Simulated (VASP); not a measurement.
# MnZn3 (Pm-3m) in VASP: single point with PBEsol

Aim: the single point of MnZn3 with PBEsol.

All numbers are computed with VASP 6.6.1; they aren't measurements. Logs are shortened: lines on timing, memory, paths and dates and some standing lists are left out, and cuts for length are marked.

**1. The cell of the first run**

Symmetry: Pm-3m, No. 221, cubic system. The conventional cell has a = 3.762 Å, b = 3.762 Å, c = 3.762 Å, α = 90.00°, β = 90.00°, γ = 90.00°. Mn (site symmetry m-3m) has 12 Zn at 2.66 Å within 3.5 Å. Zn (site symmetry 4/mmm) has 4 Mn at 2.66 Å and 8 Zn at 2.66 Å within 3.5 Å.

**2. Single point, PBEsol, collinear spin, ferromagnetic start (13.31 Å³/atom)**

Contents of INCAR:

```
ALGO     = Normal         # electronic algorithm
EDIFF    = 1E-6           # SCF threshold, eV
ENCUT    = 520            # plane-wave cutoff, eV
GGA      = PS             # functional
ISIF     = 2              # what is computed and relaxed
ISMEAR   = 0              # smearing method
ISPIN    = 2              # spin polarisation
LASPH    = True           # aspherical terms in the spheres
LCHARG   = False          # write CHGCAR
LMAXMIX  = 4              # l up to which the mixer works
LORBIT   = 11             # projections on sites
LREAL    = False          # projectors in reciprocal space
LWAVE    = False          # write WAVECAR
MAGMOM   = 2.74 0 0 0     # initial moments
NBANDS   = 36             # bands
NELM     = 150            # most SCF steps
PREC     = Accurate       # precision mode
SIGMA    = 0.1            # smearing width, eV
```

Contents of KPOINTS:

```
k-points
0
Gamma
  12 12 12
```

Contents of POSCAR:

```
MnZn3
1.0
    3.7624124691      0.0000000000      0.0000000000
    0.0000000000      3.7624124691      0.0000000000
    0.0000000000      0.0000000000      3.7624124691
Mn Zn
1 3
Direct
    0.0000000000      0.0000000000      0.0000000000
    0.0000000000      0.5000000000      0.5000000000
    0.5000000000      0.0000000000      0.5000000000
    0.5000000000      0.5000000000      0.0000000000
```

Potentials or basis: VASP PAW PBE potentials, release 64 (Mn_pv, Zn).

On the command line:

```
> cat potpaw_PBE.64/Mn_pv/POTCAR potpaw_PBE.64/Zn/POTCAR > POTCAR
> mpirun -np 1 vasp_std > vasp.out
```

OUTCAR:

```text
EDIFF = 1E-6
   ENCUT = 520
   GGA = PS
   ISIF = 2
   ISMEAR = 0
   ISPIN = 2
   LASPH = True
   LORBIT = 11
   LREAL = False
   NELM = 150
   PREC = Accurate

 ion  position               nearest neighbor table
   1  0.000  0.000  0.000-   2 2.66   3 2.66   4 2.66   2 2.66   3 2.66   2 2.66   4 2.66   2 2.66
                             3 2.66   4 2.66   3 2.66   4 2.66
   2  0.000  0.500  0.500-   1 2.66   3 2.66   4 2.66   1 2.66   4 2.66   1 2.66   3 2.66   1 2.66
                             3 2.66   4 2.66   4 2.66   3 2.66
   3  0.500  0.000  0.500-   1 2.66   2 2.66   4 2.66   1 2.66   4 2.66   2 2.66   4 2.66   4 2.66
                             1 2.66   2 2.66   1 2.66   2 2.66
   4  0.500  0.500  0.000-   1 2.66   2 2.66   3 2.66   2 2.66   3 2.66   1 2.66   3 2.66   3 2.66
                             1 2.66   2 2.66   2 2.66   1 2.66

  LATTYP: Found a simple cubic cell.
 ALAT       =     3.7624124691

  Lattice vectors:

 A1 = (   3.7624124691,   0.0000000000,   0.0000000000)
 A2 = (   0.0000000000,   3.7624124691,   0.0000000000)
 A3 = (   0.0000000000,   0.0000000000,   3.7624124691)

Analysis of symmetry for initial positions (statically):
=====================================================================
 Subroutine PRICEL returns:
 Original cell was already a primitive cell.

 Routine SETGRP: Setting up the symmetry group for a
 simple cubic supercell.

 Subroutine GETGRP returns: Found 48 space group operations
 (whereof 48 operations were pure point group operations)
 out of a pool of 48 trial point group operations.

The static configuration has the point symmetry O_h .

Analysis of symmetry for dynamics (positions and initial velocities):
=====================================================================
 Subroutine PRICEL returns:
 Original cell was already a primitive cell.

 Routine SETGRP: Setting up the symmetry group for a
 simple cubic supercell.

 Subroutine GETGRP returns: Found 48 space group operations
 (whereof 48 operations were pure point group operations)
 out of a pool of 48 trial point group operations.

The dynamic configuration has the point symmetry O_h .

Analysis of structural, dynamic, and magnetic symmetry:
=====================================================================
 Subroutine PRICEL returns:
 Original cell was already a primitive cell.

 Routine SETGRP: Setting up the symmetry group for a
 simple cubic supercell.

 Subroutine GETGRP returns: Found 48 space group operations
 (whereof 48 operations were pure point group operations)
 out of a pool of 48 trial point group operations.

The overall configuration has the point symmetry O_h .

 Subroutine INISYM returns: Found 48 space group operations
 (whereof 48 operations are pure point group operations),
 and found     1 'primitive' translations

----------------------------------------------------------------------------------------

                                     Primitive cell

  volume of cell :      53.2598

  direct lattice vectors                    reciprocal lattice vectors
     3.762412469  0.000000000  0.000000000     0.265786914  0.000000000  0.000000000
     0.000000000  3.762412469  0.000000000     0.000000000  0.265786914  0.000000000
     0.000000000  0.000000000  3.762412469     0.000000000  0.000000000  0.265786914

  length of vectors
     3.762412469  3.762412469  3.762412469     0.265786914  0.265786914  0.265786914

  position of ions in fractional coordinates (direct lattice)
     0.000000000  0.000000000  0.000000000
     0.000000000  0.500000000  0.500000000
     0.500000000  0.000000000  0.500000000
     0.500000000  0.500000000  0.000000000

  ion indices of the primitive-cell ions
   primitive index   ion index
                 1           1
                 2           2
                 3           3
                 4           4

----------------------------------------------------------------------------------------

 KPOINTS: k-points

Automatic generation of k-mesh.
 Grid dimensions read from file:
 generate k-points for:   12   12   12

 Generating k-lattice:

  Cartesian coordinates                     Fractional coordinates (reciprocal lattice)
     0.022148910  0.000000000  0.000000000     0.083333333  0.000000000  0.000000000
     0.000000000  0.022148910  0.000000000     0.000000000  0.083333333  0.000000000
     0.000000000  0.000000000  0.022148910     0.000000000  0.000000000  0.083333333

  Length of vectors
     0.022148910  0.022148910  0.022148910

  Shift w.r.t. Gamma in fractional coordinates (k-lattice)
     0.000000000  0.000000000  0.000000000

 Subroutine IBZKPT returns following result:
 ===========================================

 Found     84 irreducible k-points:

 Following reciprocal coordinates:
            Coordinates               Weight
  0.000000  0.000000  0.000000      1.000000
  0.083333  0.000000  0.000000      6.000000
  0.166667  0.000000  0.000000      6.000000
  0.250000  0.000000  0.000000      6.000000
  0.333333  0.000000  0.000000      6.000000
  0.416667  0.000000  0.000000      6.000000
[... 16 lines left out ...]
  0.333333  0.333333  0.000000     12.000000
  0.416667  0.333333  0.000000     24.000000
 [... further k-points ...]
   k-points           NKPTS =     84   k-points in BZ     NKDIM =     84   number of bands    NBANDS=     36
   number of dos      NEDOS =    301   number of ions     NIONS =      4
   total plane-waves  NPLWV =  21952
   dimension x,y,z NGX =    28 NGY =   28 NGZ =   28
   dimension x,y,z NGXF=    56 NGYF=   56 NGZF=   56
   ions per type =               1   3
   NGX,Y,Z   is equivalent  to a cutoff of  12.37, 12.37, 12.37 a.u.
   NGXF,Y,Z  is equivalent  to a cutoff of  24.74, 24.74, 24.74 a.u.
 SYSTEM =  unknown system
   PREC   = accura    normal or accurate (medium, high low for compatibility)
   ISTART =      0    job   : 0-new  1-cont  2-samecut
   ICHARG =      2    charge: 1-file 2-atom 10-const
   ISPIN  =      2    spin polarized calculation?
   LNONCOLLINEAR =      F non collinear calculations
   LSORBIT =      F    spin-orbit coupling
   LASPH  =      T    aspherical Exc in radial PAW
   ENCUT  =  520.0 eV  38.22 Ry    6.18 a.u.   7.00  7.00  7.00*2*pi/ulx,y,z
   NELM   =    150;   NELMIN=  2; NELMDL= -5     # of ELM steps
   EDIFF  = 0.1E-05   stopping-criterion for ELM
   LREAL  =      F    real-space projection
   EDIFFG = 0.1E-04   stopping-criterion for IOM
   NSW    =      0    number of steps for IOM
   IBRION =     -1    ionic relax: 0-MD 1-quasi-New 2-CG
   NFREE  =      0    steps in history (QN), initial steepest desc. (CG)
   ISIF   =      2    stress and relaxation
   ISYM   =      2    0-nonsym 1-usesym 2-fastsym
   POTIM  = 0.5000    time-step for ionic-motion
   TEBEG  =    0.0;   TEEND  =   0.0 temperature during run
   PSTRESS=    0.0 pullay stress
   NELECT =      49.0000    total number of electrons
   NUPDOWN=      -1.0000    fix difference up-down
   EMIN   =  10.00;   EMAX   =-10.00  energy-range for DOS
   EFERMI =   0.00;   METHOD = LEGACY
   ISMEAR =     0;   SIGMA  =   0.10  broadening in eV -4-tet -1-fermi 0-gaus
   EFERMI_NEDOS =   21; number of points for ismear=-14 and -15
   IALGO  =     38    algorithm
   IMIX   =      4    mixing-type and parameters
     AMIX     =   0.40;   BMIX     =  1.00
     AMIX_MAG =   1.60;   BMIX_MAG =  1.00
  volume/ion in A,a.u.               =      13.31        89.85
  Fermi-wavevector in a.u.,A,eV,Ry     =   1.592235  3.008888 34.493650  2.535212
  Thomas-Fermi vector in A             =   2.690652
   LORBIT       =     11    0 simple, 1 ext, 2 COOP (PROOUT), +10 PAW based schemes
   GGA     = PS    functional components
   LHFCALC =     F    Hartree Fock is set to
   AEXX    =    0.0000 exact exchange contribution
   IVDW    =     0    specifies the selected vdW correction
   LEPSILON=     F    determine dielectric tensor
   LRPA    =     F    only Hartree local field effects (RPA)
 spin polarized calculation
 Gauss-broadening in eV      SIGMA  =   0.10
  energy-cutoff  :      520.00
  volume of cell :       53.26
 maximum number of plane-waves:      1472
 NGX is ok and might be reduce to    28
   NGX = 13   NGY = 13   NGZ = 13

 number of electron      49.0000123 magnetization       2.4308622

 Free energy of the ion-electron system (eV)
  ---------------------------------------------------
  ext. energy  EPLUGINS =         0.00000000
  ---------------------------------------------------
  free energy    TOTEN  =       -14.50565623 eV

  energy without entropy =      -14.49431606  energy(sigma->0) =      -14.49998614

 E-fermi :   4.5512     XC(G=0): -12.5235

 val. band max:        4.5496412348   @ k =   0.5000   0.4167   0.0833
 cond. band min:       4.5655450934   @ k =   0.1667   0.1667   0.1667
 fundamental gap:      0.0159038586
 Fermi energy:         4.5511546125

 spin component 1

 k-point     1 :       0.0000    0.0000    0.0000
  band No.  band energies     occupation
      1     -44.2479      1.00000
      2     -44.2479      1.00000
      3     -44.2479      1.00000
      4      -5.7735      1.00000
      5      -3.7211      1.00000
      6      -3.4329      1.00000
[... 925 lines left out ...]
     35      16.1225      0.00000
     36      16.5832      0.00000

 [... further k-points ...]

 spin component 2

 k-point     1 :       0.0000    0.0000    0.0000
  band No.  band energies     occupation
      1     -41.4452      1.00000
      2     -41.4452      1.00000
      3     -41.4452      1.00000
      4      -5.7893      1.00000
      5      -3.7142      1.00000
      6      -3.4482      1.00000
[... 925 lines left out ...]
     35      16.5765      0.00000
     36      16.6430      0.00000

 [... further k-points ...]

------------------------ aborting loop because EDIFF is reached ----------------------------------------

  FORCE on cell =-STRESS in cart. coord.  units (eV):
  Direction    XX          YY          ZZ          XY          YZ          ZX
  --------------------------------------------------------------------------------------
  -------------------------------------------------------------------------------------
  Total       -0.7717883     -0.7717883     -0.7717883      0.0000000     -0.0000000      0.0000000
  in kB      -23.2171856    -23.2171856    -23.2171856      0.0000000     -0.0000000      0.0000000
  external PRESSURE =     -23.2171856 kB  Pullay stress =       0.0000000 kB

 VOLUME and BASIS-vectors are now :
 -----------------------------------------------------------------------------
  energy-cutoff  :      520.00
  volume of cell :       53.26
      direct lattice vectors                 reciprocal lattice vectors
     3.762412469  0.000000000  0.000000000     0.265786914  0.000000000  0.000000000
     0.000000000  3.762412469  0.000000000     0.000000000  0.265786914  0.000000000
     0.000000000  0.000000000  3.762412469     0.000000000  0.000000000  0.265786914

 POSITION                                       TOTAL-FORCE (eV/Angst)
 -----------------------------------------------------------------------------------
      0.00000      0.00000      0.00000         0.000000      0.000000      0.000000
      0.00000      1.88121      1.88121         0.000000      0.000000      0.000000
      1.88121      0.00000      1.88121         0.000000      0.000000      0.000000
      1.88121      1.88121      0.00000         0.000000      0.000000      0.000000
 -----------------------------------------------------------------------------------
    total drift:                                0.000000      0.000000      0.000000

  FREE ENERGIE OF THE ION-ELECTRON SYSTEM (eV)
  ---------------------------------------------------
  free  energy   TOTEN  =       -14.5056562309 eV

  energy  without entropy=      -14.4943160576  energy(sigma->0) =      -14.49998614

 total charge

# of ion       s       p       d       tot
------------------------------------------
    1        0.274   6.230   5.129  11.633
    2        0.615   0.555   9.724  10.894
    3        0.615   0.555   9.724  10.894
    4        0.615   0.555   9.724  10.894
--------------------------------------------------
tot          2.120   7.895  34.301  44.316

 magnetization (x)

# of ion       s       p       d       tot
------------------------------------------
    1        0.028   0.005   2.659   2.691
    2       -0.032  -0.045   0.003  -0.074
    3       -0.032  -0.045   0.003  -0.074
    4       -0.032  -0.045   0.003  -0.074
--------------------------------------------------
tot         -0.070  -0.129   2.669   2.470
```

Run time: 6.2 min. Hardware: 1 thread of Intel Xeon Platinum 8488C (Sapphire Rapids), shared host; peak memory 0.34 GiB.

What came out:

```
Free energy                                           : -14.5057 eV
Pressure                                              : -2.3 GPa
Net moment                                            : 2.43 μB per cell
Site moments                                          : Mn +2.69; Zn -0.07 μB
Valence electrons inside the program's atomic spheres : Mn 11.63; Zn 10.89
```

Levels at points of the mesh, in eV from the Fermi level:
Spin up:
```csv
k point,band 24,band 25,band 26,band 27,band 28,band 29
"(0.00, 0.00, 0.00)",-1.18,-0.18,-0.18,-0.18,4.32,4.32
"(0.50, 0.00, 0.00)",-1.33,-1.20,3.99,3.99,4.08,4.08
"(0.50, 0.50, 0.00)",-1.87,-1.37,-0.66,-0.26,6.01,7.41
"(0.50, 0.50, 0.50)",-2.11,-2.11,-1.23,-1.23,1.65,1.65
```
Spin down:
```csv
k point,band 20,band 21,band 22,band 23,band 24,band 25,band 26,band 27
"(0.00, 0.00, 0.00)",-0.57,-0.57,-0.19,-0.19,-0.19,1.04,1.04,1.04
"(0.50, 0.00, 0.00)",-6.49,-0.56,-0.56,-0.33,1.02,1.26,4.12,4.12
"(0.50, 0.50, 0.00)",-3.95,-3.95,-3.59,0.02,0.02,1.33,1.62,1.70
"(0.50, 0.50, 0.50)",-2.30,-2.30,-2.30,-2.08,-2.08,-2.08,1.50,1.50
```

Caveat: the PAW data sets were made with another functional, which shifts forces and pressure a little.
